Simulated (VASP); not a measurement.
# Sn8HO16 (a cell with a defect) (interstitial H+ in rutile SnO2) in VASP: a series of runs

Runs on Sn8HO16 (a cell with a defect) (interstitial H+ in rutile SnO2). Level: HSE06. Tasks: single point.

Program: VASP 6.6.1. These are calculated values, not measurements. Logs are shortened: lines on timing, memory, paths and dates and some standing lists are left out, and cuts for length are marked.

**1. The cell of the first run**

The cell holds a defect, 25 atoms: a = 6.826 Å, b = 6.826 Å, c = 6.477 Å, α = 90.00°, β = 90.00°, γ = 90.00°.

**2. Single point, HSE06**

Input file POSCAR:

```
Sn8HO16
1.0
    4.8269178400      4.8269178400      0.0000000000
   -4.8269178400      4.8269178400      0.0000000000
    0.0000000000      0.0000000000      6.4765704900
Sn O H
8 16 1
Direct
   -0.0065942152      0.0014451085     -0.0014252958
    0.5009546487      0.5074889871     -0.0097655887
    0.0040389641      0.5073955603      0.2494588735
    0.4906296139     -0.0226886151      0.2494580429
   -0.0065949720      0.0014489179      0.5003418509
    0.5009518677      0.5074901684      0.5086842521
    0.0010033039      0.5004594138      0.7494597531
    0.4940897534      0.0054174605      0.7494586355
    0.3026962625      0.0084789473      0.0027719923
    0.8073664737      0.5070839259     -0.0001452498
    0.0054820572      0.8118118186      0.2494585842
    0.5414195511      0.2985813509      0.2494600896
    0.1962449404      0.4924248008      0.0014740342
    0.6843894571     -0.0082309047      0.0007808522
   -0.0293316879      0.1976112290      0.2494583272
    0.4902343978      0.6775609305      0.2494590839
    0.3026972286      0.0084857598      0.4961438841
    0.8073658219      0.5070712539      0.4990634729
    0.0033927880      0.8075507734      0.7494572008
    0.5027688548      0.3126760404      0.7494586302
    0.1962436961      0.4924335749      0.4974452055
    0.6843905218     -0.0082350991      0.4981363358
   -0.0078294010      0.1932647402      0.7494596210
    0.4912537180      0.6995767281      0.7494599923
    0.6840938375      0.2800377619      0.2494746437
```

Input file INCAR.step1:

```
ALGO     = Normal         # electronic algorithm
EDIFF    = 1E-5           # SCF threshold, eV
ENCUT    = 520            # plane-wave cutoff, eV
GGA      = PE             # functional
ISIF     = 2              # what is computed and relaxed
ISMEAR   = -1             # smearing method
LASPH    = T              # aspherical terms in the spheres
LCHARG   = F              # write CHGCAR
LREAL    = Auto         
LUSENCCL = F            
LWAVE    = T              # write WAVECAR
NBANDS   = 122            # bands
NELECT   = 208.0        
NELM     = 80             # most SCF steps
PREC     = Accurate       # precision mode
SIGMA    = 0.01           # smearing width, eV
```

Input file INCAR.step2:

```
ALGO     = Normal         # electronic algorithm
EDIFF    = 1E-6           # SCF threshold, eV
ENCUT    = 520            # plane-wave cutoff, eV
GGA      = PE             # functional
HFSCREEN = 0.2079         # screening, 1/A
ISIF     = 2              # what is computed and relaxed
ISMEAR   = -1             # smearing method
ISTART   = 1            
LASPH    = T              # aspherical terms in the spheres
LCHARG   = F              # write CHGCAR
LHFCALC  = T              # exact exchange
LREAL    = Auto         
LUSENCCL = F            
LWAVE    = F              # write WAVECAR
NBANDS   = 122            # bands
NELECT   = 208.0        
NELM     = 80             # most SCF steps
PREC     = Accurate       # precision mode
PRECFOCK = Fast         
SIGMA    = 0.01           # smearing width, eV
```

Input file KPOINTS:

```
k-points
0
Gamma
  1 1 1
```

Potentials or basis: VASP PAW PBE potentials, release 64 (Sn_d, O, H).

Launch:

```
$ cat potpaw_PBE.64/Sn_d/POTCAR potpaw_PBE.64/O/POTCAR potpaw_PBE.64/H/POTCAR > POTCAR
$ cp INCAR.step1 INCAR
$ mpirun -np 1 vasp_gam > vasp.out
$ cp INCAR.step2 INCAR
$ mpirun -np 1 vasp_gam > vasp.out
```

OUTCAR:

```text
EDIFF = 1E-6
   ENCUT = 520
   GGA = PE
   HFSCREEN = 0.2079
   ISIF = 2
   ISMEAR = -1
   ISTART = 1
   LASPH = T
   LHFCALC = T
   LREAL = Auto
   NELECT = 208.0
   NELM = 80
   PREC = Accurate
   PRECFOCK = Fast

 ion  position               nearest neighbor table
   1  0.993  0.001  0.999-  23 2.08  11 2.08  19 2.09  14 2.11  15 2.11   9 2.11   5 3.23   5 3.25
                             3 3.74
   2  0.501  0.507  0.990-  24 2.04  16 2.04  20 2.05  13 2.08  10 2.09  12 2.22   6 3.12   6 3.36
                             4 3.62   8 3.74   7 3.75   7 3.75
   3  0.004  0.507  0.249-  21 2.08  13 2.08  11 2.08  10 2.10  18 2.10  15 2.13   7 3.24   7 3.24
                             1 3.74   5 3.74
   4  0.491  0.977  0.249-  16 2.05  17 2.06   9 2.06  14 2.09  22 2.09  12 2.22   8 3.24   8 3.24
                             2 3.62   6 3.62
   5  0.993  0.001  0.500-  23 2.08  11 2.08  19 2.09  22 2.11  15 2.11  17 2.11   1 3.23   1 3.25
                             3 3.74
   6  0.501  0.507  0.509-  24 2.04  16 2.04  20 2.05  21 2.08  18 2.09  12 2.22   2 3.12   2 3.36
                             4 3.62   8 3.74   7 3.75   7 3.75
   7  0.001  0.500  0.749-  10 2.09  18 2.09  19 2.10  23 2.10  21 2.11  13 2.11   3 3.24   3 3.24
                             6 3.75   2 3.75   2 3.75   6 3.75
   8  0.494  0.005  0.749-  14 2.08  22 2.08  24 2.09   9 2.10  17 2.10  20 2.10   4 3.24   4 3.24
                             6 3.74   2 3.74
   9  0.303  0.008  0.003-   4 2.06   8 2.10   1 2.11
  10  0.807  0.507  1.000-   2 2.09   7 2.09   3 2.10
  11  0.005  0.812  0.249-   3 2.08   1 2.08   5 2.08
  12  0.541  0.299  0.249-  25 0.98   2 2.22   6 2.22   4 2.22
  13  0.196  0.492  0.001-   3 2.08   2 2.08   7 2.11
  14  0.684  0.992  0.001-   8 2.08   4 2.09   1 2.11
  15  0.971  0.198  0.249-   5 2.11   1 2.11   3 2.13
  16  0.490  0.678  0.249-   6 2.04   2 2.04   4 2.05
  17  0.303  0.008  0.496-   4 2.06   8 2.10   5 2.11
  18  0.807  0.507  0.499-   6 2.09   7 2.09   3 2.10
  19  0.003  0.808  0.749-   1 2.09   5 2.09   7 2.10
  20  0.503  0.313  0.749-   6 2.05   2 2.05   8 2.10
  21  0.196  0.492  0.497-   3 2.08   6 2.08   7 2.11
  22  0.684  0.992  0.498-   8 2.08   4 2.09   5 2.11
  23  0.992  0.193  0.749-   5 2.08   1 2.08   7 2.10
  24  0.491  0.700  0.749-   2 2.04   6 2.04   8 2.09
  25  0.684  0.280  0.249-  12 0.98

  LATTYP: Found a simple tetragonal cell.
 ALAT       =     6.8262926738
 C/A-ratio  =     0.9487683578

  Lattice vectors:

 A1 = (   4.8269178400,   4.8269178400,   0.0000000000)
 A2 = (  -4.8269178400,   4.8269178400,   0.0000000000)
 A3 = (   0.0000000000,   0.0000000000,   6.4765704900)

Analysis of symmetry for initial positions (statically):
=====================================================================
 Subroutine PRICEL returns:
 Original cell was already a primitive cell.

 Routine SETGRP: Setting up the symmetry group for a
 simple tetragonal supercell.

 Subroutine GETGRP returns: Found  1 space group operations
 (whereof  1 operations were pure point group operations)
 out of a pool of 16 trial point group operations.

The static configuration has the point symmetry C_1 .

Analysis of symmetry for dynamics (positions and initial velocities):
=====================================================================
 Subroutine PRICEL returns:
 Original cell was already a primitive cell.

 Routine SETGRP: Setting up the symmetry group for a
 simple tetragonal supercell.

 Subroutine GETGRP returns: Found  1 space group operations
 (whereof  1 operations were pure point group operations)
 out of a pool of 16 trial point group operations.

The dynamic configuration has the point symmetry C_1 .

 Subroutine INISYM returns: Found  1 space group operations
 (whereof  1 operations are pure point group operations),
 and found     1 'primitive' translations

----------------------------------------------------------------------------------------

                                     Primitive cell

  volume of cell :     301.7970

  direct lattice vectors                    reciprocal lattice vectors
     4.826917840  4.826917840  0.000000000     0.103585770  0.103585770 -0.000000000
    -4.826917840  4.826917840  0.000000000    -0.103585770  0.103585770  0.000000000
     0.000000000  0.000000000  6.476570490     0.000000000 -0.000000000  0.154402705

  length of vectors
     6.826292674  6.826292674  6.476570490     0.146492400  0.146492400  0.154402705

  position of ions in fractional coordinates (direct lattice)
     0.993405785  0.001445109  0.998574704
     0.500954649  0.507488987  0.990234411
     0.004038964  0.507395560  0.249458873
     0.490629614  0.977311385  0.249458043
     0.993405028  0.001448918  0.500341851
     0.500951868  0.507490168  0.508684252
[... 17 lines left out ...]
     0.491253718  0.699576728  0.749459992
     0.684093838  0.280037762  0.249474644

  ion indices of the primitive-cell ions
[... 56 lines left out ...]
   ENCUT  =  520.0 eV  38.22 Ry    6.18 a.u.  12.69 12.69 12.04*2*pi/ulx,y,z
   NELM   =     80;   NELMIN=  2; NELMDL=  0     # of ELM steps
   EDIFF  = 0.1E-05   stopping-criterion for ELM
   LREAL  =      T    real-space projection
   EDIFFG = 0.1E-04   stopping-criterion for IOM
   NSW    =      0    number of steps for IOM
   IBRION =     -1    ionic relax: 0-MD 1-quasi-New 2-CG
   NFREE  =      0    steps in history (QN), initial steepest desc. (CG)
   ISIF   =      2    stress and relaxation
   ISYM   =      3    0-nonsym 1-usesym 2-fastsym
   POTIM  = 0.5000    time-step for ionic-motion
   TEBEG  =    0.0;   TEEND  =   0.0 temperature during run
   PSTRESS=    0.0 pullay stress
   NELECT =     208.0000    total number of electrons
   NUPDOWN=      -1.0000    fix difference up-down
   EMIN   =  10.00;   EMAX   =-10.00  energy-range for DOS
   EFERMI =   0.00;   METHOD = LEGACY
   ISMEAR =    -1;   SIGMA  =   0.01  broadening in eV -4-tet -1-fermi 0-gaus
   EFERMI_NEDOS =   21; number of points for ismear=-14 and -15
   IALGO  =     38    algorithm
   IMIX   =      1    mixing-type and parameters
     AMIX     =   0.40;   BMIX     =  1.00
     AMIX_MAG =   1.60;   BMIX_MAG =  1.00
  volume/ion in A,a.u.               =      12.07        81.47
  Fermi-wavevector in a.u.,A,eV,Ry     =   1.446076  2.732686 28.451611  2.091134
  Thomas-Fermi vector in A             =   2.564185
   LORBIT       =      0    0 simple, 1 ext, 2 COOP (PROOUT), +10 PAW based schemes
   GGA     = PE    functional components
   LHFCALC =     T    Hartree Fock is set to
   PRECFOCK=fast      Normal, Fast or Accurate (Low or Medium for compatibility)
   ENCUT4O =  -1.0   cutoff for four orbital integrals eV
   NKREDX  =     1    reduce k-point grid by
   NKREDY  =     1    reduce k-point grid by
   NKREDZ  =     1    reduce k-point grid by
   AEXX    =    0.2500 exact exchange contribution
   HFSCREEN=    0.2079 screening length (either q_TF or 0.3 A-1)
   HFSCREENC=   0.2079 screening length for correlation (either q_TF or 0.3 A-1)
   ENCUTFOCK=  -1.0 apply spherical cutoff to Coloumb kernel
   IVDW    =     0    specifies the selected vdW correction
   LEPSILON=     F    determine dielectric tensor
   LRPA    =     F    only Hartree local field effects (RPA)
 non-spin polarized calculation
  energy-cutoff  :      520.00
  volume of cell :      301.80
 maximum number of plane-waves:      4057
 NGX is ok and might be reduce to    50
  NGX = 28; NGY = 28; NGZ = 28

 number of electron     208.0000019 magnetization

 Free energy of the ion-electron system (eV)
  ---------------------------------------------------
  ext. energy  EPLUGINS =         0.00000000
  ---------------------------------------------------
  free energy    TOTEN  =      -199.23638323 eV

  energy without entropy =     -199.23638323  energy(sigma->0) =     -199.23638323

 E-fermi :   4.5332     XC(G=0):  -8.9787

 val. band max:        4.2471690923   @ k =   0.0000   0.0000   0.0000
 cond. band min:       6.8112110661   @ k =   0.0000   0.0000   0.0000
 fundamental gap:      2.5640419738
 Fermi energy:         4.5332084852

 k-point     1 :       0.0000    0.0000    0.0000
  band No.  band energies     occupation
      1     -18.3665      2.00000
      2     -18.3484      2.00000
      3     -17.8767      2.00000
      4     -17.8627      2.00000
      5     -17.8149      2.00000
      6     -17.7828      2.00000
[... 108 lines left out ...]
    115      13.3054      0.00000
    116      13.3730      0.00000
 [bands above 116 left out]

------------------------ aborting loop because EDIFF is reached ----------------------------------------

  FORCE on cell =-STRESS in cart. coord.  units (eV):
  Direction    XX          YY          ZZ          XY          YZ          ZX
  --------------------------------------------------------------------------------------
  -------------------------------------------------------------------------------------
  Total      -26.7563179    -22.9887056    -30.9776380     -4.1939346      0.0000685      0.0044970
  in kB     -142.0437155   -122.0422469   -164.4538242    -22.2647247      0.0003638      0.0238737
  external PRESSURE =    -142.8465956 kB  Pullay stress =       0.0000000 kB

 VOLUME and BASIS-vectors are now :
 -----------------------------------------------------------------------------
  energy-cutoff  :      520.00
  volume of cell :      301.80
      direct lattice vectors                 reciprocal lattice vectors
     4.826917840  4.826917840  0.000000000     0.103585770  0.103585770 -0.000000000
    -4.826917840  4.826917840  0.000000000    -0.103585770  0.103585770  0.000000000
     0.000000000  0.000000000  6.476570490     0.000000000 -0.000000000  0.154402705

 POSITION                                       TOTAL-FORCE (eV/Angst)
 -----------------------------------------------------------------------------------
      4.78811      4.80206      6.46734        -0.006360     -0.005404     -0.008024
     -0.03154      4.86767      6.41332         0.002083     -0.005288      0.024885
     -2.42966      2.46865      1.61564        -0.000561      0.009331     -0.001498
     -2.34917      7.08563      1.61563        -0.005463     -0.002589      0.001177
      4.78809      4.80208      3.24050        -0.005713     -0.003666      0.002332
     -0.03156      4.86767      3.29453         0.003719     -0.009808     -0.026662
[... 17 lines left out ...]
     -1.00556      5.74804      4.85393        -0.037022      0.037317     -0.000125
      1.95035      4.65378      1.61574         0.133215      0.102412      0.000367
 -----------------------------------------------------------------------------------
    total drift:                               -0.013720     -0.000520     -0.011803

  FREE ENERGIE OF THE ION-ELECTRON SYSTEM (eV)
  ---------------------------------------------------
  free  energy   TOTEN  =      -199.2363832307 eV

  energy  without entropy=     -199.2363832307  energy(sigma->0) =     -199.23638323
```

It used 110 s of CPU time on 1 × NVIDIA H100 80GB with 1 thread of AMD EPYC 7R13 Processor (Zen 3) (shared host).

What came out:

* Free energy: -199.2364 eV
* Largest force: 0.168 eV/Å

Forces in eV/Å, atoms in the order of the input:
```
Sn  -0.006 -0.005 -0.008
Sn   0.002 -0.005  0.025
Sn  -0.001  0.009 -0.001
Sn  -0.005 -0.003  0.001
Sn  -0.006 -0.004  0.002
Sn   0.004 -0.010 -0.027
Sn   0.007  0.012 -0.002
Sn   0.001 -0.009  0.000
O   -0.027 -0.017  0.000
O   -0.008 -0.012  0.015
O    0.011 -0.007  0.001
O   -0.106 -0.077  0.000
O    0.012  0.004  0.003
O    0.012  0.018  0.008
O   -0.027  0.006 -0.001
O    0.011 -0.012  0.000
O   -0.025 -0.016  0.003
O   -0.007 -0.013 -0.014
O    0.020 -0.014 -0.001
O    0.029 -0.027  0.000
O    0.013  0.005 -0.001
O    0.014  0.019 -0.007
O   -0.015  0.018  0.002
O   -0.037  0.037  0.000
H    0.133  0.102  0.000
```

Levels at points of the mesh, in eV from the Fermi level:
```csv
k point,band 101,band 102,band 103,band 104,band 105,band 106,band 107,band 108
"(0.00, 0.00, 0.00)",-0.98,-0.91,-0.84,-0.29,2.28,5.88,6.05,6.08
```

Caveat: the k points lie up to 0.97 Å⁻¹ apart; the cell carries a net charge on a neutralising background, which shifts energy and pressure; the cell is charged against a uniform background, so pressure and absolute levels hang on convention; the PAW data sets were made with another functional, which shifts forces and pressure a little; spin-orbit coupling is left out, which moves the levels of the heavy elements.

**3. Single point, HSE06**

Input file POSCAR:

```
Sn8HO16
1.0
    4.8269178400      4.8269178400      0.0000000000
   -4.8269178400      4.8269178400      0.0000000000
    0.0000000000      0.0000000000      6.4765704900
Sn O H
8 16 1
Direct
    0.0000000000      0.0000000000      0.0000000000
    0.5000000000      0.5000000000      0.0000000000
    0.0000000000      0.5000000000      0.2500000000
    0.5000000000      0.0000000000      0.2500000000
    0.0000000000      0.0000000000      0.5000000000
    0.5000000000      0.5000000000      0.5000000000
    0.0000000000      0.5000000000      0.7500000000
    0.5000000000      0.0000000000      0.7500000000
    0.3065708690      0.0000000000      0.0000000000
    0.8065708690      0.5000000000      0.0000000000
    0.0000000000      0.8065708690      0.2500000000
    0.5000000000      0.3065708690      0.2500000000
    0.1934291310      0.5000000000      0.0000000000
    0.6934291310      0.0000000000      0.0000000000
    0.0000000000      0.1934291310      0.2500000000
    0.5000000000      0.6934291310      0.2500000000
    0.3065708690      0.0000000000      0.5000000000
    0.8065708690      0.5000000000      0.5000000000
    0.0000000000      0.8065708690      0.7500000000
    0.5000000000      0.3065708690      0.7500000000
    0.1934291310      0.5000000000      0.5000000000
    0.6934291310      0.0000000000      0.5000000000
    0.0000000000      0.1934291310      0.7500000000
    0.5000000000      0.6934291310      0.7500000000
    0.6477490000      0.3071000000      0.2500000000
```

Input file INCAR.step1:

```
SYSTEM = Sn8HO16
PREC = Accurate ; ENCUT = 520
EDIFF = 1E-5 ; ISMEAR = -1
SIGMA = 0.01 ; LREAL = Auto
LASPH = .True. ; NELM = 100
ALGO = Normal ; ISIF = 2
LWAVE = .True. ; LCHARG = .False.
GGA = PE ; NELECT = 208.0
NBANDS = 122 ; LUSENCCL = .False.
```

Input file INCAR.step2:

```
SYSTEM = Sn8HO16
PREC = Accurate ; ENCUT = 520
EDIFF = 1E-6 ; ISMEAR = -1
SIGMA = 0.01 ; LREAL = Auto
LASPH = .True. ; NELM = 100
ALGO = Normal ; ISIF = 2
LWAVE = .False. ; LCHARG = .False.
GGA = PE ; LHFCALC = .True.
HFSCREEN = 0.2079 ; PRECFOCK = Fast
ISTART = 1 ; NELECT = 208.0
NBANDS = 122 ; LUSENCCL = .False.
```

Input file KPOINTS:

```
Automatic mesh
0
Gamma
  1 1 1
  0 0 0
```

Potentials or basis: VASP PAW PBE potentials, release 64 (Sn_d, O, H).

Launch:

```
$ cat potpaw_PBE.64/Sn_d/POTCAR potpaw_PBE.64/O/POTCAR potpaw_PBE.64/H/POTCAR > POTCAR
$ cp INCAR.step1 INCAR
$ mpirun -np 1 vasp_gam > vasp.out
$ cp INCAR.step2 INCAR
$ mpirun -np 1 vasp_gam > vasp.out
```

Run time: 3.1 min. Hardware: 1 × NVIDIA H100 80GB with 1 thread of AMD EPYC 7R13 (Zen 3), shared host; peak memory 1.3 GiB.

Results (log left out):

* Free energy: -198.1621 eV
* Largest force: 3.993 eV/Å

Forces in eV/Å, atoms in the order of the input:
```
Sn   0.332 -0.074 -0.223
Sn  -2.373  1.242 -2.962
Sn   0.015  1.054  0.000
Sn   1.932 -2.998  0.000
Sn   0.332 -0.074  0.223
Sn  -2.373  1.242  2.962
Sn   0.256  0.230  0.000
Sn   0.121 -0.399  0.000
O    0.149  0.525  0.350
O   -0.078 -0.587  0.591
O   -0.156  0.103  0.000
O    1.873  1.650  0.000
O    0.251 -0.017  0.318
O   -0.599 -0.017  0.465
O   -0.345 -0.184  0.000
O    1.000 -0.902  0.000
O    0.149  0.525 -0.350
O   -0.078 -0.587 -0.591
O   -0.015 -0.064  0.000
O   -0.162  0.233  0.000
O    0.251 -0.017 -0.318
O   -0.599 -0.017 -0.465
O    0.019 -0.089  0.000
O    0.205 -0.133  0.000
H   -0.106 -0.647  0.000
```

Levels at points of the mesh, in eV from the Fermi level:
| k point | band 100 | band 101 | band 102 | band 103 | band 104 | band 105 | band 106 | band 107 | band 108 | band 109 |
| --- | --- | --- | --- | --- | --- | --- | --- | --- | --- | --- |
| (0.00, 0.00, 0.00) | -1.16 | -1.01 | -1.00 | -0.91 | -0.32 | 2.02 | 5.71 | 5.76 | 5.77 | 6.00 |

Caveat: the k points lie up to 0.97 Å⁻¹ apart; the cell carries a net charge on a neutralising background, which shifts energy and pressure; the cell is charged against a uniform background, so pressure and absolute levels hang on convention; the PAW data sets were made with another functional, which shifts forces and pressure a little; spin-orbit coupling is left out, which moves the levels of the heavy elements.
